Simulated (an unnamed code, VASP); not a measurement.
# Ba2TiS4 (Pnma) in two plane-wave programs, part 2 of 2

One calculation is typed for both programs; each brings its own data sets. How far apart do they land? The structure shown is the start of the unnamed-code relaxation below; VASP solves that cell, so the two are compared at the walk's first step.

VASP 6.6.1 and the unnamed code.

So far: The structure; the unnamed code: relaxation, PBEsol.

### 3. VASP: single point, PBEsol, start cell

Level of this step: PBEsol, no spin polarisation; plane waves and PAW (Ba_sv, Ti_sv, S) (VASP).

The same cell, functional, mesh and smearing now go to VASP, with its own data sets.

Lines of VASP's logs that name or quote its potential files are left out.

Input file INCAR:

```
SYSTEM = Ba2TiS4
PREC = Accurate
ENCUT = 400
EDIFF = 1E-06
NELM = 120
ISMEAR = -1
SIGMA = 0.01
LREAL = .FALSE.
ALGO = Normal
GGA = PS
NBANDS = 132
LASPH = .TRUE.
LORBIT = 11
LWAVE = .FALSE.
LCHARG = .FALSE.
ISIF = 2
GGA_COMPAT = .FALSE.
EFERMI = MIDGAP
KPAR = 4
```

Input file POSCAR:

```
Ba2TiS4
1.0
    9.1360010000      0.0000000000      0.0000000000
    0.0000000000      6.8976520000      0.0000000000
    0.0000000000      0.0000000000     12.5131580000
Ba Ti S
8 4 16
Direct
    0.6321809728      0.2500000000      0.5787166198
    0.3678190819      0.7500000000      0.4212833802
    0.1321809728      0.2500000000      0.9212833802
    0.8678190819      0.7500000000      0.0787166198
    0.9767827028      0.2500000000      0.3256942812
    0.0232173519      0.7500000000      0.6743057188
    0.4767827028      0.2500000000      0.1743057188
    0.5232173519      0.7500000000      0.8256942812
    0.7273149653      0.2500000000      0.9262158282
    0.2726850895      0.7500000000      0.0737841718
    0.2273149653      0.2500000000      0.5737841718
    0.7726850894      0.7500000000      0.4262158282
    0.8079943019      0.2500000000      0.0966550570
    0.1920057529      0.7500000000      0.9033449430
    0.3079943019      0.2500000000      0.4033449430
    0.6920057528      0.7500000000      0.5966550570
    0.3310069417      0.5080141764      0.6498345981
    0.6689931131      0.0080141764      0.3501654019
    0.8310069416      0.9919858236      0.8501654019
    0.1689931131      0.4919858236      0.1498345981
    0.6689931131      0.4919858236      0.3501654019
    0.3310069417      0.9919858236      0.6498345981
    0.1689931131      0.0080141764      0.1498345981
    0.8310069416      0.5080141764      0.8501654019
    0.5181700122      0.7500000000      0.0909929372
    0.4818300425      0.2500000000      0.9090070628
    0.0181700122      0.7500000000      0.4090070628
    0.9818300425      0.2500000000      0.5909929372
```

Input file KPOINTS:

```
Automatic mesh
0
Gamma
3 4 3
0 0 0
```

The projector-augmented-wave data sets are Ba_sv, Ti_sv and S (PBE family, release 64).

Command:

```console
$ mpirun -np 4 vasp_std
```

Numbers of over 12 decimals in the logs are rounded to 6 here.

Log:

```text
[banner, memory and clock lines left out]
running    4 mpi-ranks, on    1 nodes
 distrk:  each k-point on    1 cores,    4 groups
 distr:  one band on    1 cores,    1 groups

 POSCAR found type information on POSCAR BaTiS
 POSCAR found :  3 types and      28 ions
|                                                                             |
|               ----> ADVICE to this user running VASP <----                  |
|                                                                             |
|     You have a (more or less) 'large supercell' and for larger cells it     |
|     might be more efficient to use real-space projection operators.         |
|     Therefore, try LREAL= Auto in the INCAR file.                           |
|     Mind: For very accurate calculation, you might also keep the            |
|     reciprocal projection scheme (i.e. LREAL=.FALSE.).                      |
|                                                                             |

|                                                                             |
|               ----> ADVICE to this user running VASP <----                  |
|                                                                             |
|     You enforced a specific xc type in the INCAR file but a different       |
|     [... a line on the potential file left out ...]
|     I HOPE YOU KNOW WHAT YOU ARE DOING!                                     |
|                                                                             |

 LDA part: xc-table for (Slater+PW92), standard interpolation
 POSCAR, INCAR and KPOINTS ok, starting setup
 FFT: planning ... GRIDC
 FFT: planning ... GRID_SOFT
 FFT: planning ... GRID
 WAVECAR not read
 entering main loop
       N       E                     dE             d eps       ncg     rms          rms(c)
DAV:   1     0.189737771755E+04    0.18974E+04   -0.87149E+04  3344   0.128E+03
DAV:   2     0.813607921439E+02   -0.18160E+04   -0.17558E+04  3952   0.339E+02
DAV:   3    -0.169501167611E+03   -0.25086E+03   -0.24922E+03  4336   0.126E+02
DAV:   4    -0.187221352329E+03   -0.17720E+02   -0.17698E+02  4808   0.319E+01
DAV:   5    -0.188360954736E+03   -0.11396E+01   -0.11394E+01  4680   0.672E+00    0.321E+01
DAV:   6    -0.175063626981E+03    0.13297E+02   -0.11902E+02  4712   0.371E+01    0.245E+01
DAV:   7    -0.173305758450E+03    0.17579E+01   -0.77995E+01  4440   0.311E+01    0.145E+01
DAV:   8    -0.171794125287E+03    0.15116E+01   -0.55490E+00  4324   0.933E+00    0.500E+00
DAV:   9    -0.171937936868E+03   -0.14381E+00   -0.20585E+00  4712   0.428E+00    0.375E+00
DAV:  10    -0.171815147957E+03    0.12279E+00   -0.76352E-01  4276   0.351E+00    0.138E+00
DAV:  11    -0.171823241305E+03   -0.80933E-02   -0.61819E-02  3680   0.779E-01    0.800E-01
DAV:  12    -0.171820985206E+03    0.22561E-02   -0.57218E-03  3708   0.215E-01    0.524E-01
DAV:  13    -0.171820608523E+03    0.37668E-03   -0.23730E-03  4160   0.116E-01    0.269E-01
DAV:  14    -0.171820251331E+03    0.35719E-03   -0.49610E-04  4400   0.764E-02    0.217E-01
DAV:  15    -0.171820245345E+03    0.59856E-05   -0.57772E-05  3920   0.184E-02    0.169E-01
DAV:  16    -0.171819989414E+03    0.25593E-03   -0.70629E-04  4612   0.111E-01    0.490E-02
DAV:  17    -0.171819995749E+03   -0.63342E-05   -0.70808E-05  4168   0.199E-02    0.225E-02
DAV:  18    -0.171819995872E+03   -0.12299E-06   -0.80054E-06  3492   0.956E-03
   1 F= -.17182000E+03 E0= -.17182000E+03  d E =0.000000E+00
```

OUTCAR, selected parts (step 3):

```text
ion  position               nearest neighbor table
   1  0.632  0.250  0.579-  28 3.20  21 3.33  18 3.33  22 3.40  17 3.40  16 3.50  16 3.50  15 3.69
                            11 3.70   5 4.46   2 4.65   2 4.65   8 4.74   8 4.74
   2  0.368  0.750  0.421-  27 3.20  22 3.33  17 3.33  18 3.40  21 3.40  15 3.50  15 3.50  16 3.69
                            12 3.70   6 4.46   1 4.65   1 4.65   7 4.74   7 4.74
   3  0.132  0.250  0.921-  26 3.20  23 3.33  20 3.33  24 3.40  19 3.40  14 3.50  14 3.50  13 3.69
                             9 3.70   7 4.46   4 4.65   4 4.65   6 4.74   6 4.74
   4  0.868  0.750  0.079-  25 3.20  24 3.33  19 3.33  20 3.40  23 3.40  13 3.50  13 3.50  14 3.69
                            10 3.70   8 4.46   3 4.65   3 4.65   5 4.74   5 4.74
   5  0.977  0.250  0.326-  15 3.18  13 3.25  20 3.27  23 3.27  21 3.28  18 3.28  28 3.32  27 3.62
                            27 3.62   1 4.46   4 4.74   4 4.74
   6  0.023  0.750  0.674-  16 3.18  14 3.25  19 3.27  24 3.27  22 3.28  17 3.28  27 3.32  28 3.62
                            28 3.62   2 4.46   3 4.74   3 4.74
   7  0.477  0.250  0.174-  13 3.18  15 3.25  18 3.27  21 3.27  20 3.28  23 3.28  26 3.32  25 3.62
                            25 3.62   3 4.46   2 4.74   2 4.74
   8  0.523  0.750  0.826-  14 3.18  16 3.25  17 3.27  22 3.27  19 3.28  24 3.28  25 3.32  26 3.62
                            26 3.62   4 4.46   1 4.74   1 4.74
   9  0.727  0.250  0.926-  19 2.23  24 2.23  26 2.25  13 2.26   3 3.70
  10  0.273  0.750  0.074-  20 2.23  23 2.23  25 2.25  14 2.26   4 3.70
  11  0.227  0.250  0.574-  17 2.23  22 2.23  28 2.25  15 2.26   1 3.70
  12  0.773  0.750  0.426-  18 2.23  21 2.23  27 2.25  16 2.26   2 3.70
  13  0.808  0.250  0.097-   9 2.26   7 3.18   5 3.25   4 3.50   4 3.50   3 3.69
  14  0.192  0.750  0.903-  10 2.26   8 3.18   6 3.25   3 3.50   3 3.50   4 3.69
  15  0.308  0.250  0.403-  11 2.26   5 3.18   7 3.25   2 3.50   2 3.50   1 3.69
  16  0.692  0.750  0.597-  12 2.26   6 3.18   8 3.25   1 3.50   1 3.50   2 3.69
  17  0.331  0.508  0.650-  11 2.23   8 3.27   6 3.28   2 3.33   1 3.40
  18  0.669  0.008  0.350-  12 2.23   7 3.27   5 3.28   1 3.33   2 3.40
  19  0.831  0.992  0.850-   9 2.23   6 3.27   8 3.28   4 3.33   3 3.40
  20  0.169  0.492  0.150-  10 2.23   5 3.27   7 3.28   3 3.33   4 3.40
  21  0.669  0.492  0.350-  12 2.23   7 3.27   5 3.28   1 3.33   2 3.40
  22  0.331  0.992  0.650-  11 2.23   8 3.27   6 3.28   2 3.33   1 3.40
  23  0.169  0.008  0.150-  10 2.23   5 3.27   7 3.28   3 3.33   4 3.40
  24  0.831  0.508  0.850-   9 2.23   6 3.27   8 3.28   4 3.33   3 3.40
  25  0.518  0.750  0.091-  10 2.25   4 3.20   8 3.32   7 3.62   7 3.62
  26  0.482  0.250  0.909-   9 2.25   3 3.20   7 3.32   8 3.62   8 3.62
  27  0.018  0.750  0.409-  12 2.25   2 3.20   6 3.32   5 3.62   5 3.62
  28  0.982  0.250  0.591-  11 2.25   1 3.20   5 3.32   6 3.62   6 3.62

  LATTYP: Found a simple orthorhombic cell.
 ALAT       =     6.8976520000
 B/A-ratio  =     1.3245088329
 C/A-ratio  =     1.8141184855

 Subroutine GETGRP returns: Found  8 space group operations
 (whereof  2 operations were pure point group operations)

The static configuration has the point symmetry S_2 .
 The point group associated with its full space group is D_2h.

 Found     12 irreducible k-points:

   k-points           NKPTS =     12   k-points in BZ     NKDIM =     12   number of bands    NBANDS=    132

   dimension x,y,z NGX =    60 NGY =   48 NGZ =   84
   dimension x,y,z NGXF=   120 NGYF=   96 NGZF=  168

   ENCUT  =  400.0 eV  29.40 Ry    5.42 a.u.  14.90 11.25 20.41*2*pi/ulx,y,z

   NELECT =     224.0000    total number of electrons

 k-points in reciprocal lattice and weights: Automatic mesh
   0.00000000  0.00000000  0.00000000       0.028
   0.33333333  0.00000000  0.00000000       0.056
   0.00000000  0.25000000  0.00000000       0.056
   0.33333333  0.25000000  0.00000000       0.111
   0.00000000  0.50000000  0.00000000       0.028
   0.33333333  0.50000000  0.00000000       0.056
   0.00000000  0.00000000  0.33333333       0.056
   0.33333333  0.00000000  0.33333333       0.111
   0.00000000  0.25000000  0.33333333       0.111
   0.33333333  0.25000000  0.33333333       0.222
   0.00000000  0.50000000  0.33333333       0.056
   0.33333333  0.50000000  0.33333333       0.111

 average (electrostatic) potential at core
       1 -36.7449       2 -36.7449       3 -36.7449       4 -36.7449       5 -36.2169
       6 -36.2169       7 -36.2169       8 -36.2169       9 -77.7797      10 -77.7797
      11 -77.7797      12 -77.7797      13 -87.6973      14 -87.6973      15 -87.6973
      16 -87.6973      17 -87.7081      18 -87.7081      19 -87.7081      20 -87.7081
      21 -87.7081      22 -87.7081      23 -87.7081      24 -87.7081      25 -87.6148
      26 -87.6148      27 -87.6148      28 -87.6148

 E-fermi :   3.2386

 k-point     1 :       0.0000    0.0000    0.0000
  band No.  band energies     occupation
    ...
    108       1.8263      2.00000
    109       1.9520      2.00000
    110       2.0835      2.00000
    111       2.1152      2.00000
    112       2.2199      2.00000
    113       4.2573      0.00000
    114       4.4228      0.00000
    115       4.5666      0.00000
    116       4.6191      0.00000
    117       4.6217      0.00000
    ...

 k-point     2 :       0.3333    0.0000    0.0000
  band No.  band energies     occupation
    ...
    108       1.8491      2.00000
    109       1.8888      2.00000
    110       2.0274      2.00000
    111       2.0518      2.00000
    112       2.1105      2.00000
    113       4.4513      0.00000
    114       4.4856      0.00000
    115       4.6368      0.00000
    116       4.6425      0.00000
    117       4.6741      0.00000
    ...

 k-point     3 :       0.0000    0.2500    0.0000
  band No.  band energies     occupation
    ...
    108       1.7145      2.00000
    109       1.7206      2.00000
    110       1.8742      2.00000
    111       1.9799      2.00000
    112       2.0827      2.00000
    113       4.3945      0.00000
    114       4.5233      0.00000
    115       4.5471      0.00000
    116       4.5807      0.00000
    117       4.6031      0.00000
    ...

  Total      -10.5174189     -9.7987056     -8.7927100      0.0000000      0.0000000      0.0000000
  in kB      -21.3695516    -19.9092521    -17.8652453      0.0000000      0.0000000      0.0000000
  external PRESSURE =     -19.7146830 kB  Pullay stress =       0.0000000 kB

  energy-cutoff  :      400.00
  volume of cell :      788.54
      direct lattice vectors                 reciprocal lattice vectors
     9.136001000  0.000000000  0.000000000     0.109457081  0.000000000  0.000000000
     0.000000000  6.897652000  0.000000000     0.000000000  0.144976870  0.000000000
     0.000000000  0.000000000 12.513158000     0.000000000  0.000000000  0.079915877

 POSITION                                       TOTAL-FORCE (eV/Angst)
 -----------------------------------------------------------------------------------
      5.77561      1.72441      7.24157         0.007359      0.000000     -0.108151
      3.36040      5.17324      5.27159        -0.007359      0.000000      0.108151
      1.20761      1.72441     11.52816         0.007359      0.000000      0.108151
      7.92840      5.17324      0.98499        -0.007359      0.000000     -0.108151
      8.92389      1.72441      4.07546         0.008832      0.000000      0.006310
      0.21211      5.17324      8.43769        -0.008832      0.000000     -0.006310
      4.35589      1.72441      2.18111         0.008832      0.000000     -0.006310
      4.78011      5.17324     10.33204        -0.008832      0.000000      0.006310
      6.64475      1.72441     11.58989        -0.007793      0.000000      0.038290
      2.49125      5.17324      0.92327         0.007793      0.000000     -0.038290
      2.07675      1.72441      7.17985        -0.007793      0.000000     -0.038290
      7.05925      5.17324      5.33331         0.007793      0.000000      0.038290
      7.38184      1.72441      1.20946        -0.018044      0.000000      0.021015
      1.75416      5.17324     11.30370         0.018044      0.000000     -0.021015
      2.81384      1.72441      5.04712        -0.018044      0.000000     -0.021015
      6.32217      5.17324      7.46604         0.018044      0.000000      0.021015
      3.02408      3.50410      8.13148         0.009707      0.052445     -0.025238
      6.11192      0.05528      4.38168        -0.009707      0.052445      0.025238
      7.59208      6.84237     10.63825         0.009707     -0.052445      0.025238
      1.54392      3.39355      1.87490        -0.009707     -0.052445     -0.025238
      6.11192      3.39355      4.38168        -0.009707     -0.052445      0.025238
      3.02408      6.84237      8.13148         0.009707     -0.052445     -0.025238
      1.54392      0.05528      1.87490        -0.009707      0.052445     -0.025238
      7.59208      3.50410     10.63825         0.009707      0.052445      0.025238
      4.73400      5.17324      1.13861        -0.031012      0.000000     -0.053124
      4.40200      1.72441     11.37455         0.031012      0.000000      0.053124
      0.16600      5.17324      5.11797        -0.031012      0.000000      0.053124
      8.97000      1.72441      7.39519         0.031012      0.000000     -0.053124
 -----------------------------------------------------------------------------------
    total drift:                               -0.000087     -0.000039     -0.000718

  FREE ENERGIE OF THE ION-ELECTRON SYSTEM (eV)
  ---------------------------------------------------
  free  energy   TOTEN  =      -171.8199958715 eV

  energy  without entropy=     -171.8199958715  energy(sigma->0) =     -171.81999587

 total charge
# of ion       s       p       d       tot
------------------------------------------
    1        1.991   5.595   0.222   7.808
    2        1.991   5.595   0.222   7.808
    3        1.991   5.595   0.222   7.808
    4        1.991   5.595   0.222   7.808
    5        1.994   5.599   0.252   7.845
    6        1.994   5.599   0.252   7.845
    7        1.994   5.599   0.252   7.845
    8        1.994   5.599   0.252   7.845
    9        2.236   6.199   1.960  10.394
   10        2.236   6.199   1.960  10.394
   11        2.236   6.199   1.960  10.394
   12        2.236   6.199   1.960  10.394
   13        1.329   2.402   0.000   3.731
   14        1.329   2.402   0.000   3.731
   15        1.329   2.402   0.000   3.731
   16        1.329   2.402   0.000   3.731
   17        1.333   2.400   0.000   3.733
   18        1.333   2.400   0.000   3.733
   19        1.333   2.400   0.000   3.733
   20        1.333   2.400   0.000   3.733
   21        1.333   2.400   0.000   3.733
   22        1.333   2.400   0.000   3.733
   23        1.333   2.400   0.000   3.733
   24        1.333   2.400   0.000   3.733
   25        1.329   2.390   0.000   3.719
   26        1.329   2.390   0.000   3.719
   27        1.329   2.390   0.000   3.719
   28        1.329   2.390   0.000   3.719
--------------------------------------------------
tot         46.178 107.938   9.737 163.852

[... 3 further parts left out ...]
```

The run ends at a pressure of -1.97 GPa, with forces up to 0.11 eV/Å.

### 4. Side by side

Known differences besides the potentials themselves: the cutoff is 420 eV in the unnamed code and 400 eV in VASP; the unnamed code makes its cores anew for this functional, VASP keeps those of its PBE data sets. Total energies have different zeros and are not compared.

Forces on 10 of the 28 atoms, those with the largest forces and the largest differences (eV/Å; atoms numbered as in POSCAR):

| atom | unnamed code x, y, z | VASP x, y, z |
| --- | --- | --- |
| Ba1 | 0.014, 0.000, -0.138 | 0.007, 0.000, -0.108 |
| Ba2 | -0.014, 0.000, 0.138 | -0.007, 0.000, 0.108 |
| Ba3 | 0.014, 0.000, 0.138 | 0.007, 0.000, 0.108 |
| Ba4 | -0.014, 0.000, -0.138 | -0.007, 0.000, -0.108 |
| S18 | -0.014, 0.076, 0.034 | -0.010, 0.052, 0.025 |
| S19 | 0.014, -0.076, 0.034 | 0.010, -0.052, 0.025 |
| S20 | -0.014, -0.076, -0.034 | -0.010, -0.052, -0.025 |
| S25 | -0.009, 0.000, -0.077 | -0.031, 0.000, -0.053 |
| S26 | 0.009, 0.000, 0.077 | 0.031, 0.000, 0.053 |
| S27 | -0.009, 0.000, 0.077 | -0.031, 0.000, 0.053 |

The forces differ by 15 meV/Å r.m.s., which is 44.1 % of the r.m.s. force of 0.034 eV/Å (both taken over all components).

### 5. Results

| Quantity | Value |
| --- | --- |
| r.m.s. force difference (single point, PBEsol, start cell) | 15 meV/Å |

In words: The r.m.s. force difference is 15 meV/Å (single point, PBEsol, start cell), beyond the 12 meV/Å picked in this series as the mark of a large difference. What causes the difference of the single point, PBEsol, start cell pair stays open here. Such differences can come from data sets, numerical settings and the points named under the comparisons, not from the functional's error against experiment.

[Lines on the potential files, build, host, timing and source positions are cut from VASP's logs without a mark.]

[Logs are printed without paths, hosts, clocks, repeated set-up lines and the standing remarks that a program may print on its own settings, such as how far it seeks lower states.]

[Hosts, paths, dates, database ids (printed as entryN), source tags and the programs' standing remarks are cut or masked in the printed files.]

[VASP runs that did not converge can be left out without a line of their own.]
